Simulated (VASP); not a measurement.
# CaH3Pd (Pm-3m) in VASP: further runs, part 2 of 2

VASP 6.6.1.

### Step 3. Single point, r2SCAN (10.44 Å³/atom)

This run uses another cell than the first one, of 10.44 Å³/atom.

POSCAR

```
CaH3Pd
1.0
    3.7370056672      0.0000000000      0.0000000000
    0.0000000000      3.7370056672      0.0000000000
    0.0000000000      0.0000000000      3.7370056672
Ca H Pd
1 3 1
Direct
    0.5000000000      0.5000000000      0.5000000000
    0.5000000000      0.0000000000      0.0000000000
    0.0000000000      0.5000000000      0.0000000000
    0.0000000000      0.0000000000      0.5000000000
    0.0000000000      0.0000000000      0.0000000000
```

INCAR.step1

```
PREC = Accurate
ENCUT = 520
ISMEAR = 0
SIGMA = 0.1
LREAL = False
LASPH = True
NELM = 100
NBANDS = 20
GGA = PE
ALGO = Normal
EDIFF = 1E-4
LWAVE = True
LCHARG = False
```

INCAR.step2

```
PREC = Accurate
ENCUT = 520
EDIFF = 1E-6
ISMEAR = 0
SIGMA = 0.1
LREAL = False
LASPH = True
NELM = 100
ALGO = Normal
ISIF = 2
LWAVE = False
LCHARG = False
METAGGA = R2SCAN
LMIXTAU = True
NBANDS = 20
ISTART = 1
```

KPOINTS

```
regular mesh
0
Gamma
  10 10 10
```

Potentials or basis: VASP PAW PBE potentials, release 64 (Ca_sv, H, Pd).

On the command line:

```sh
$ cat potpaw_PBE.64/Ca_sv/POTCAR potpaw_PBE.64/H/POTCAR potpaw_PBE.64/Pd/POTCAR > POTCAR
$ cp INCAR.step1 INCAR
$ mpirun -np 1 vasp_std > vasp.out
$ cp INCAR.step2 INCAR
$ mpirun -np 1 vasp_std > vasp.out
```

Run time: 2.6 min. Hardware: 1 thread of Intel Xeon Platinum 8259CL at 2.50GHz (Skylake/Cascade Lake), shared host; peak memory 0.21 GiB.

Results (log left out):

```yaml
Free_energy: -43.2308 eV
Pressure: -2.5 GPa
Band_gap_on_the_k_mesh: zero (an odd number of electrons rules out a gap without spin polarisation)
```

Levels at points of the mesh, in eV from the Fermi level:
```
           k point  band 10  band 11  band 12  band 13  band 14  band 15
(0.00, 0.00, 0.00)    -3.53     1.56     1.56     4.40     4.40     4.40
(0.50, 0.00, 0.00)    -3.44    -2.95     1.41     2.10     2.10     3.69
(0.50, 0.50, 0.00)    -3.96    -3.48    -2.22     1.95     3.77     3.77
(0.50, 0.50, 0.50)    -4.35    -3.46    -3.46     1.29     5.04     5.04
```

Caveat: the PAW data sets were made with another functional, which shifts forces and pressure a little.

### Step 4. Single point, r2SCAN (10.74 Å³/atom)

This run uses another cell than the first one, of 10.74 Å³/atom.

POSCAR: that of step 3 with these lines changed.

```diff
@@ -2,5 +2,5 @@
 1.0
-    3.7370056672      0.0000000000      0.0000000000
-    0.0000000000      3.7370056672      0.0000000000
-    0.0000000000      0.0000000000      3.7370056672
+    3.7729406184      0.0000000000      0.0000000000
+    0.0000000000      3.7729406184      0.0000000000
+    0.0000000000      0.0000000000      3.7729406184
 Ca H Pd
```

INCAR.step1

```
PREC     = Accurate       # precision mode
ENCUT    = 520            # plane-wave cutoff, eV
ISMEAR   = 0              # smearing method
SIGMA    = 0.1            # smearing width, eV
LREAL    = F              # projectors in reciprocal space
LASPH    = T              # aspherical terms in the spheres
NELM     = 60             # most SCF steps
NBANDS   = 20             # bands
GGA      = PE             # functional
ALGO     = Normal         # electronic algorithm
EDIFF    = 1E-4           # SCF threshold, eV
LWAVE    = T              # write WAVECAR
LCHARG   = F              # write CHGCAR
```

INCAR.step2

```
PREC     = Accurate       # precision mode
ENCUT    = 520            # plane-wave cutoff, eV
EDIFF    = 1E-7           # SCF threshold, eV
ISMEAR   = 0              # smearing method
SIGMA    = 0.1            # smearing width, eV
LREAL    = F              # projectors in reciprocal space
LASPH    = T              # aspherical terms in the spheres
NELM     = 60             # most SCF steps
ALGO     = Normal         # electronic algorithm
ISIF     = 2              # what is computed and relaxed
LWAVE    = F              # write WAVECAR
LCHARG   = F              # write CHGCAR
METAGGA  = R2SCAN         # meta-GGA
LMIXTAU  = T            
NBANDS   = 20             # bands
ISTART   = 1
```

KPOINTS is that of step 3.

On the command line:

```sh
$ cat potpaw_PBE.64/Ca_sv/POTCAR potpaw_PBE.64/H/POTCAR potpaw_PBE.64/Pd/POTCAR > POTCAR
$ cp INCAR.step1 INCAR
$ mpirun -np 1 vasp_std > vasp.out
$ cp INCAR.step2 INCAR
$ mpirun -np 1 vasp_std > vasp.out
```

Wall time 2.7 min (1 thread of Intel Xeon Platinum 8259CL at 2.50GHz (Skylake/Cascade Lake), shared host); peak memory 0.21 GiB.

Results (log left out):

* Free energy: -43.1975 eV
* Pressure: -4.8 GPa
* Band gap on the k mesh: zero (an odd number of electrons rules out a gap without spin polarisation)

Levels at points of the mesh, in eV from the Fermi level:
```
           k point  band 10  band 11  band 12  band 13  band 14  band 15
(0.00, 0.00, 0.00)    -3.42     1.55     1.55     4.34     4.34     4.34
(0.50, 0.00, 0.00)    -3.34    -2.88     1.47     2.13     2.13     3.56
(0.50, 0.50, 0.00)    -3.83    -3.38    -2.16     1.93     3.73     3.73
(0.50, 0.50, 0.50)    -4.21    -3.36    -3.36     1.25     4.96     4.96
```

Caveat: the cell stands under tension; the PAW data sets were made with another functional, which shifts forces and pressure a little.

### Step 5. Relaxation of cell and atoms, r2SCAN

This run uses another cell than the first one, of 10.19 Å³/atom.

POSCAR: that of step 4 with these lines changed.

```diff
@@ -2,5 +2,5 @@
 1.0
-    3.7729406184      0.0000000000      0.0000000000
-    0.0000000000      3.7729406184      0.0000000000
-    0.0000000000      0.0000000000      3.7729406184
+    3.7067161900      0.0000000000      0.0000000000
+    0.0000000000      3.7067161900      0.0000000000
+    0.0000000000      0.0000000000      3.7067161900
 Ca H Pd
```

INCAR.step1

```
PREC = Accurate
ENCUT = 600
ISMEAR = 0
SIGMA = 0.1
LREAL = False
LASPH = True
NELM = 100
GGA = PE
ALGO = Normal
EDIFF = 1E-4
LWAVE = True
LCHARG = False
```

INCAR.step2

```
PREC = Accurate
ENCUT = 600
EDIFF = 1E-6
ISMEAR = 0
SIGMA = 0.1
LREAL = False
LASPH = True
NELM = 100
ALGO = Normal
ISIF = 3
LWAVE = False
LCHARG = False
METAGGA = R2SCAN
LMIXTAU = True
IBRION = 2
NSW = 100
EDIFFG = -0.005
ISTART = 1
```

KPOINTS is that of step 4.

On the command line:

```sh
$ cat potpaw_PBE.64/Ca_sv/POTCAR potpaw_PBE.64/H/POTCAR potpaw_PBE.64/Pd/POTCAR > POTCAR
$ cp INCAR.step1 INCAR
$ mpirun -np 1 vasp_std > vasp.out
$ cp INCAR.step2 INCAR
$ mpirun -np 1 vasp_std > vasp.out
```

Run time: 4.1 min. Hardware: 1 thread of Intel Xeon Platinum 8259CL at 2.50GHz (Skylake/Cascade Lake), shared host; peak memory 0.23 GiB.

Results (log left out):

```
Free energy                           : -43.2426 eV
Relaxed volume                        : 10.17 Å³/atom
Relaxed cell                          : a = 3.705 Å, b = 3.705 Å, c = 3.705 Å, α = 90.00°, β = 90.00°, γ = 90.00°
Space group after relaxing (to 0.1 Å) : Pm-3m (No. 221)
Energy gained by relaxing             : 0.0 meV/atom
Ionic steps                           : 2
Pressure after relaxing               : 0.0 GPa
Band gap on the k mesh                : zero (an odd number of electrons rules out a gap without spin polarisation)
```

Final structure:
```yaml
crystal:
  lattice:
    - [3.70508, 0.00000, 0.00000]
    - [0.00000, 3.70508, 0.00000]
    - [0.00000, 0.00000, 3.70508]
  atoms:
    - { symbol: Ca, position: [0.50000, 0.50000, 0.50000] }
    - { symbol: H, position: [0.50000, 0.00000, 0.00000] }
    - { symbol: H, position: [0.00000, 0.50000, 0.00000] }
    - { symbol: H, position: [0.00000, 0.00000, 0.50000] }
    - { symbol: Pd, position: [0.00000, 0.00000, 0.00000] }
```

Levels at points of the mesh, in eV from the Fermi level:
```csv
k point,band 8,band 9,band 10,band 11,band 12,band 13,band 14,band 15
"(0.00, 0.00, 0.00)",-3.63,-3.63,-3.63,1.57,1.57,4.45,4.45,4.45
"(0.50, 0.00, 0.00)",-3.92,-3.92,-3.54,-3.02,1.36,2.08,2.08,3.82
"(0.50, 0.50, 0.00)",-4.88,-4.08,-4.08,-3.58,-2.28,1.96,3.82,3.82
"(0.50, 0.50, 0.50)",-4.47,-4.47,-4.47,-3.55,-3.55,1.32,5.12,5.12
```

Caveat: the PAW data sets were made with another functional, which shifts forces and pressure a little.

### Step 6. Overview

```tsv
task	cell	cutoff (eV)	gap on the mesh (eV)	pressure (GPa)
single point	a = 3.700 Å, 5 atoms	520	none	0.3
single point	a = 3.737 Å, 5 atoms	520	none	-2.5
single point	a = 3.773 Å, 5 atoms	520	none	-4.8
relaxation of cell and atoms	relaxed from a = 3.707 Å, 5 atoms	600	none	0.0
```

Alike in all rows: level r2SCAN; potentials or basis VASP PAW PBE potentials, release 64 (Ca_sv, H, Pd); no spin polarisation; k mesh 10 × 10 × 10; smearing gaussian 0.1 eV.

Caveats: the PAW data sets were made with another functional, which shifts forces and pressure a little; the cell stands under tension (at least some runs).

Total energies depend on the potentials used, so only differences within one code and one set of settings carry meaning.
